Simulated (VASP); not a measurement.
# Hf6TaO16 (a cell with a defect) in VASP: notebook, part 2 of 3

VASP 6.6.1.

## 3. Single point, LDA

The input, INCAR:

```
PREC     = Accurate       # precision mode
ENCUT    = 520            # plane-wave cutoff, eV
EDIFF    = 1E-6           # SCF threshold, eV
ISMEAR   = -1             # smearing method
SIGMA    = 0.01           # smearing width, eV
LREAL    = False          # projectors in reciprocal space
LASPH    = True           # aspherical terms in the spheres
NELM     = 120            # most SCF steps
ALGO     = Normal         # electronic algorithm
ISIF     = 2              # what is computed and relaxed
LWAVE    = False          # write WAVECAR
LCHARG   = True           # write CHGCAR
GGA      = CA             # functional
LELF     = True           # ELF
LVHAR    = True         
NBANDS   = 100            # bands
NELECT   = 170.0        
GGA_COMPAT= False
```

The input, KPOINTS:

```
Automatic mesh
0
Gamma
  1 1 1
  0.25 0.25 0.25
```

The input, POSCAR:

```
Hf6TaO16
1.0
   -0.8929106200      5.2124939800      5.2775973300
    4.2687115500      0.0000000000      5.2725637200
    5.1616221700      5.2124939800     -0.0050336100
Hf Ta O
6 1 16
Direct
    0.4555202800      0.2447844500      0.0462286600
    0.9360604400      0.7834692100      0.5127142100
    0.0219027000      0.7852113500      0.9366953700
    0.0936042400      0.2334331600      0.4895358400
    0.5544411600      0.7466970700      0.9461428900
    0.9811454900      0.2359401600      0.0646445100
    0.5657152200      0.5209570500      0.5322633500
    0.1084423100      0.8647256700      0.6082007700
    0.6596980000      0.3573965400      0.0560609600
    0.1146218700      0.4289771100      0.1336871100
    0.6323052800      0.9099597700      0.6474971200
    0.3751936500      0.6478037000      0.8594397900
    0.8416959100      0.2333046500      0.3990760500
    0.3912742400      0.0810124300      0.3512757900
    0.9077317500      0.5847322600      0.8701389500
    0.2921220300      0.0187021800      0.0537002500
    0.7984097900      0.5258956800      0.5633633500
    0.0540907500      0.1226460200      0.8093688000
    0.5289762200      0.6421899700      0.2718328600
    0.1716472600      0.4888017400      0.4684314200
    0.7050601800      0.9660584700      0.9630940600
    0.4348104900      0.3213137000      0.7303450500
    0.9450603800      0.8977332200      0.2018305600
```

Potentials or basis: VASP PAW LDA potentials, release 64 (Hf_pv, Ta_pv, O).

On the command line:

```bash
cat potpaw_LDA.64/Hf_pv/POTCAR potpaw_LDA.64/Ta_pv/POTCAR potpaw_LDA.64/O/POTCAR > POTCAR
mpirun -np 1 vasp_std > vasp.out
```

OUTCAR:

```text
PREC = Accurate
   ENCUT = 520
   EDIFF = 1E-6
   ISMEAR = -1
   LREAL = False
   LASPH = True
   NELM = 120
   ISIF = 2
   GGA = CA
   NELECT = 170.0

 ion  position               nearest neighbor table
   1  0.456  0.245  0.046-  14 1.97   9 2.04  21 2.04  10 2.19  22 2.19  16 2.34  12 2.35   4 3.26
                             7 3.33   5 3.45   6 3.52   5 3.52   3 3.59
   2  0.936  0.783  0.513-  11 1.98  20 1.99  23 2.04   8 2.05  17 2.25  15 2.33  13 2.59   5 3.29
                             6 3.39   4 3.40   3 3.43   4 3.68
   3  0.022  0.785  0.937-  21 2.06   8 2.10  10 2.13  18 2.15  23 2.16  15 2.20  12 2.25   4 3.40
                             6 3.43   2 3.43   6 3.55   1 3.59   5 3.59
   4  0.094  0.233  0.490-  14 1.98  20 2.00  18 2.06  17 2.22   8 2.22  13 2.24  10 2.32   1 3.26
                             3 3.40   2 3.40   7 3.42   6 3.54   2 3.68
   5  0.554  0.747  0.946-  11 1.94  16 2.11  19 2.12  12 2.14   9 2.22  15 2.25  21 2.32   2 3.29
                             1 3.45   6 3.47   1 3.52   3 3.59
   6  0.981  0.236  0.065-  16 2.07  15 2.09  18 2.11   9 2.16  23 2.16  13 2.23  10 2.28   2 3.39
                             3 3.43   5 3.47   1 3.52   4 3.54   3 3.55
   7  0.566  0.521  0.532-  19 1.80  22 1.80  17 1.86  13 2.29  12 2.53   1 3.33   4 3.42
   8  0.108  0.865  0.608-   2 2.05   3 2.10   4 2.22
   9  0.660  0.357  0.056-   1 2.04   6 2.16   5 2.22
  10  0.115  0.429  0.134-   3 2.13   1 2.19   6 2.28   4 2.32
  11  0.632  0.910  0.647-   5 1.94   2 1.98
  12  0.375  0.648  0.859-   5 2.14   3 2.25   1 2.35   7 2.53
  13  0.842  0.233  0.399-   6 2.23   4 2.24   7 2.29   2 2.59
  14  0.391  0.081  0.351-   1 1.97   4 1.98
  15  0.908  0.585  0.870-   6 2.09   3 2.20   5 2.25   2 2.33
  16  0.292  0.019  0.054-   6 2.07   5 2.11   1 2.34
  17  0.798  0.526  0.563-   7 1.86   4 2.22   2 2.25
  18  0.054  0.123  0.809-   4 2.06   6 2.11   3 2.15
  19  0.529  0.642  0.272-   7 1.80   5 2.12
  20  0.172  0.489  0.468-   2 1.99   4 2.00
  21  0.705  0.966  0.963-   1 2.04   3 2.06   5 2.32
  22  0.435  0.321  0.730-   7 1.80   1 2.19
  23  0.945  0.898  0.202-   2 2.04   6 2.16   3 2.16

  LATTYP: Found a base centered monoclinic cell.
 ALAT       =    10.3232492488
 B/A-ratio  =     1.0098552993
 C/A-ratio  =     0.6571515129
 COS(beta)  =    -0.6284796796

  Lattice vectors:

 A1 = (  -5.1616221700,   5.2124939800,   0.0050336100)
 A2 = (  -5.1616221700,  -5.2124939800,   0.0050336100)
 A3 = (   4.2687115500,   0.0000000000,   5.2725637200)

Analysis of symmetry for initial positions (statically):
=====================================================================
 Subroutine PRICEL returns:
 Original cell was already a primitive cell.

 Routine SETGRP: Setting up the symmetry group for a
 base centered monoclinic supercell.

 Subroutine GETGRP returns: Found  1 space group operations
 (whereof  1 operations were pure point group operations)
 out of a pool of  4 trial point group operations.

The static configuration has the point symmetry C_1 .

Analysis of symmetry for dynamics (positions and initial velocities):
=====================================================================
 Subroutine PRICEL returns:
 Original cell was already a primitive cell.

 Routine SETGRP: Setting up the symmetry group for a
 base centered monoclinic supercell.

 Subroutine GETGRP returns: Found  1 space group operations
 (whereof  1 operations were pure point group operations)
 out of a pool of  4 trial point group operations.

[... 107 lines left out ...]
   NGX,Y,Z   is equivalent  to a cutoff of  12.46, 12.25, 12.69 a.u.
   NGXF,Y,Z  is equivalent  to a cutoff of  24.92, 24.51, 25.38 a.u.
 SYSTEM =  unknown system
   PREC   = accura    normal or accurate (medium, high low for compatibility)
   ISTART =      0    job   : 0-new  1-cont  2-samecut
   ICHARG =      2    charge: 1-file 2-atom 10-const
   ISPIN  =      1    spin polarized calculation?
   LNONCOLLINEAR =      F non collinear calculations
   LSORBIT =      F    spin-orbit coupling
   LASPH  =      T    aspherical Exc in radial PAW
   ENCUT  =  520.0 eV  38.22 Ry    6.18 a.u.  13.89 12.61 13.64*2*pi/ulx,y,z
   NELM   =    120;   NELMIN=  2; NELMDL= -5     # of ELM steps
   EDIFF  = 0.1E-05   stopping-criterion for ELM
   LREAL  =      F    real-space projection
   EDIFFG = 0.1E-04   stopping-criterion for IOM
   NSW    =      0    number of steps for IOM
   IBRION =     -1    ionic relax: 0-MD 1-quasi-New 2-CG
   NFREE  =      0    steps in history (QN), initial steepest desc. (CG)
   ISIF   =      2    stress and relaxation
   ISYM   =      2    0-nonsym 1-usesym 2-fastsym
   POTIM  = 0.5000    time-step for ionic-motion
   TEBEG  =    0.0;   TEEND  =   0.0 temperature during run
   PSTRESS=    0.0 pullay stress
   NELECT =     170.0000    total number of electrons
   NUPDOWN=      -1.0000    fix difference up-down
   EMIN   =  10.00;   EMAX   =-10.00  energy-range for DOS
   EFERMI =   0.00;   METHOD = LEGACY
   ISMEAR =    -1;   SIGMA  =   0.01  broadening in eV -4-tet -1-fermi 0-gaus
   EFERMI_NEDOS =   21; number of points for ismear=-14 and -15
   IALGO  =     38    algorithm
   IMIX   =      4    mixing-type and parameters
     AMIX     =   0.40;   BMIX     =  1.00
     AMIX_MAG =   1.60;   BMIX_MAG =  1.00
  volume/ion in A,a.u.               =      12.35        83.31
  Fermi-wavevector in a.u.,A,eV,Ry     =   1.379799  2.607441 25.903371  1.903844
  Thomas-Fermi vector in A             =   2.504735
   LORBIT       =      0    0 simple, 1 ext, 2 COOP (PROOUT), +10 PAW based schemes
   GGA     = CA    functional components
   LHFCALC =     F    Hartree Fock is set to
   AEXX    =    0.0000 exact exchange contribution
   IVDW    =     0    specifies the selected vdW correction
   LEPSILON=     F    determine dielectric tensor
   LRPA    =     F    only Hartree local field effects (RPA)
 non-spin polarized calculation
  energy-cutoff  :      520.00
  volume of cell :      283.94
 maximum number of plane-waves:      7636
 NGX is ok and might be reduce to    56
   NGX = 27   NGY = 25   NGZ = 27

 number of electron     169.9999995 magnetization

 Free energy of the ion-electron system (eV)
  ---------------------------------------------------
  ext. energy  EPLUGINS =         0.00000000
  ---------------------------------------------------
  free energy    TOTEN  =      -230.45187408 eV

  energy without entropy =     -230.45187408  energy(sigma->0) =     -230.45187408

 E-fermi :   2.4878     XC(G=0): -11.5082

 val. band max:        2.1237417466   @ k =   0.2500   0.2500   0.2500
 cond. band min:       5.3920964355   @ k =  -0.0000  -0.2500  -0.0000
 fundamental gap:      3.2683546889
 Fermi energy:         2.4878439469

 k-point     1 :       0.2500    0.2500    0.2500
  band No.  band energies     occupation
      1     -32.4636      2.00000
      2     -32.4293      2.00000
      3     -32.2798      2.00000
      4     -27.6919      2.00000
      5     -27.6147      2.00000
      6     -27.5782      2.00000
[... 89 lines left out ...]
     96       7.5575      0.00000
     97       7.6689      0.00000

 k-point     2 :      -0.0000   -0.2500   -0.0000
  band No.  band energies     occupation
      1     -32.4636      2.00000
      2     -32.4293      2.00000
      3     -32.2798      2.00000
      4     -27.6918      2.00000
      5     -27.6101      2.00000
      6     -27.5801      2.00000
[... 89 lines left out ...]
     96       7.5320      0.00000
     97       7.6753      0.00000
 [bands above 97 left out]

------------------------ aborting loop because EDIFF is reached ----------------------------------------

  FORCE on cell =-STRESS in cart. coord.  units (eV):
  Direction    XX          YY          ZZ          XY          YZ          ZX
  --------------------------------------------------------------------------------------
  -------------------------------------------------------------------------------------
  Total       -7.3094821     11.0540047     10.2124670      3.2353869     -1.5375332     -2.6534220
  in kB      -41.2449540     62.3740387     57.6255240     18.2562026     -8.6757837    -14.9723699
  external PRESSURE =      26.2515362 kB  Pullay stress =       0.0000000 kB

 VOLUME and BASIS-vectors are now :
 -----------------------------------------------------------------------------
  energy-cutoff  :      520.00
  volume of cell :      283.94
      direct lattice vectors                 reciprocal lattice vectors
    -0.892910620  5.212493980  5.277597330    -0.096792351  0.095923372  0.078363895
     4.268711550  0.000000000  5.272563720     0.096977163 -0.095923372  0.111147536
     5.161622170  5.212493980 -0.005033610     0.096792351  0.095923372 -0.078363895

 POSITION                                       TOTAL-FORCE (eV/Angst)
 -----------------------------------------------------------------------------------
      0.87679      2.61536      3.69446         0.047809     -0.040102     -0.072981
      5.15502      7.55173      9.06846        -0.131590      0.062996     -0.246355
      8.16715      4.99669      4.25096        -0.067887     -0.174032      0.145651
      3.43968      3.03961      1.72233         0.168523      0.102813      0.184438
      7.57600      7.82179      6.85836        -0.068154      0.049902      0.052698
      0.46476      5.45117      6.42177        -0.072481     -0.065820     -0.026911
[... 15 lines left out ...]
      4.75311      6.07337      3.98523         0.181391      0.356174      0.194915
      4.03008      5.97816      9.71999        -0.004687      0.146879      0.149657
 -----------------------------------------------------------------------------------
    total drift:                               -0.000132     -0.000438      0.001173

  FREE ENERGIE OF THE ION-ELECTRON SYSTEM (eV)
  ---------------------------------------------------
  free  energy   TOTEN  =      -230.4518740786 eV

  energy  without entropy=     -230.4518740786  energy(sigma->0) =     -230.45187408
```

It took 3 min on 1 thread of Intel Xeon 8259CL, shared host; peak memory 0.33 GiB.

What came out:

- Free energy: -230.4519 eV
- Largest force: 0.676 eV/Å

Forces in eV/Å, atoms in the order of the input:
```
Hf   0.048 -0.040 -0.073
Hf  -0.132  0.063 -0.246
Hf  -0.068 -0.174  0.146
Hf   0.169  0.103  0.184
Hf  -0.068  0.050  0.053
Hf  -0.072 -0.066 -0.027
Ta  -0.210  0.094  0.084
O    0.394 -0.161 -0.226
O   -0.193 -0.157  0.115
O   -0.253  0.012  0.030
O   -0.111  0.659 -0.102
O    0.180  0.261 -0.120
O   -0.145  0.183  0.217
O    0.092 -0.615  0.068
O    0.234  0.019 -0.058
O   -0.082 -0.064  0.107
O   -0.148  0.121  0.120
O   -0.027 -0.120 -0.180
O   -0.082 -0.174  0.082
O    0.195 -0.458 -0.454
O    0.104 -0.039 -0.064
O    0.181  0.356  0.195
O   -0.005  0.147  0.150
```

Caveat: the k points lie up to 1.11 Å⁻¹ apart; the cell carries a net charge on a neutralising background, which shifts energy and pressure; the cell is charged against a uniform background, so pressure and absolute levels hang on convention; spin-orbit coupling is left out, which moves the levels of the heavy elements.

## 4. Single point, LDA

The input, INCAR:

```
SYSTEM = Hf6TaO16
PREC = Accurate
ENCUT = 520
EDIFF = 1E-6
ISMEAR = -1
SIGMA = 0.01
LREAL = .FALSE.
LASPH = .TRUE.
NELM = 120
ALGO = Normal
ISIF = 2
LWAVE = .FALSE.
LCHARG = .TRUE.
GGA = CA
LELF = .TRUE.
LVHAR = .TRUE.
NELECT = 170.0
NBANDS = 100
GGA_COMPAT = .FALSE.
```

KPOINTS is that of step 3.

The input, POSCAR:

```
Hf6TaO16
1.0
   -0.8929106200      5.2124939800      5.2775973300
    4.2687115500      0.0000000000      5.2725637200
    5.1616221700      5.2124939800     -0.0050336100
Hf Ta O
6 1 16
Direct
    0.4508909200      0.2710055100      0.0260810800
    0.9461345000      0.7648794100      0.5125757200
    0.0161974900      0.7799581000      0.9470397000
    0.0804336900      0.2271050500      0.4915073600
    0.5564390300      0.7436196000      0.9767449500
    0.9828082600      0.2271945000      0.0655078300
    0.5069915200      0.6997622900      0.5411513100
    0.1491583600      0.8309074600      0.6201122400
    0.6540810100      0.3586144800      0.0714443800
    0.1055769400      0.4215695900      0.1368649600
    0.6109901900      0.8632957800      0.6449053100
    0.3392336000      0.6731537800      0.9313021100
    0.9146043800      0.1305076300      0.3889393500
    0.3914014900      0.0585895300      0.3568718500
    0.9030791000      0.5898582000      0.8653839900
    0.3046028700      0.0385823200      0.0339977000
    0.8048019700      0.5153092500      0.5345081600
    0.0472920000      0.1254755900      0.8076489400
    0.5700452400      0.6538075500      0.2861865900
    0.1801157200      0.4859375500      0.4525290300
    0.7005682800      0.9879768000      0.9334540800
    0.4450086800      0.4195761700      0.7161371200
    0.9335925600      0.8895376700      0.2002300000
```

On the command line:

```bash
cat potpaw_LDA.64/Hf_pv/POTCAR potpaw_LDA.64/Ta_pv/POTCAR potpaw_LDA.64/O/POTCAR > POTCAR
mpirun -np 1 vasp_std > vasp.out
```

Wall time 2.3 min (1 thread of Intel Xeon 8259CL, shared host); peak memory 0.33 GiB.

The run converged. Its results:

```
Free energy   : -233.9829 eV
Largest force : 0.739 eV/Å
```

Forces in eV/Å, atoms in the order of the input:
```
Hf   0.024 -0.265 -0.052
Hf  -0.178 -0.095 -0.093
Hf  -0.043  0.005  0.129
Hf   0.103  0.029  0.061
Hf  -0.039 -0.059 -0.130
Hf   0.039  0.093 -0.162
Ta   0.037 -0.049 -0.071
O    0.268 -0.038 -0.110
O   -0.235 -0.202  0.167
O   -0.231 -0.012  0.101
O   -0.273  0.499 -0.213
O    0.090  0.100 -0.060
O   -0.439  0.192  0.256
O    0.120 -0.259 -0.091
O    0.270  0.015 -0.030
O   -0.039  0.105  0.079
O   -0.015  0.131  0.210
O   -0.040 -0.104 -0.108
O    0.008 -0.334  0.277
O    0.331 -0.498 -0.435
O    0.073  0.091 -0.169
O    0.336  0.450  0.243
O   -0.165  0.206  0.203
```

Levels at points of the mesh, in eV from the Fermi level:
```tsv
k point	band 81	band 82	band 83	band 84	band 85	band 86	band 87	band 88	band 89	band 90
(0.25, 0.25, 0.25)	-0.68	-0.59	-0.49	-0.37	-0.27	3.41	3.90	4.22	4.40	4.54
```

Caveat: the k points lie up to 1.11 Å⁻¹ apart; the cell carries a net charge on a neutralising background, which shifts energy and pressure; the cell is charged against a uniform background, so pressure and absolute levels hang on convention; spin-orbit coupling is left out, which moves the levels of the heavy elements.

(Part 2 of 3 ends here.)
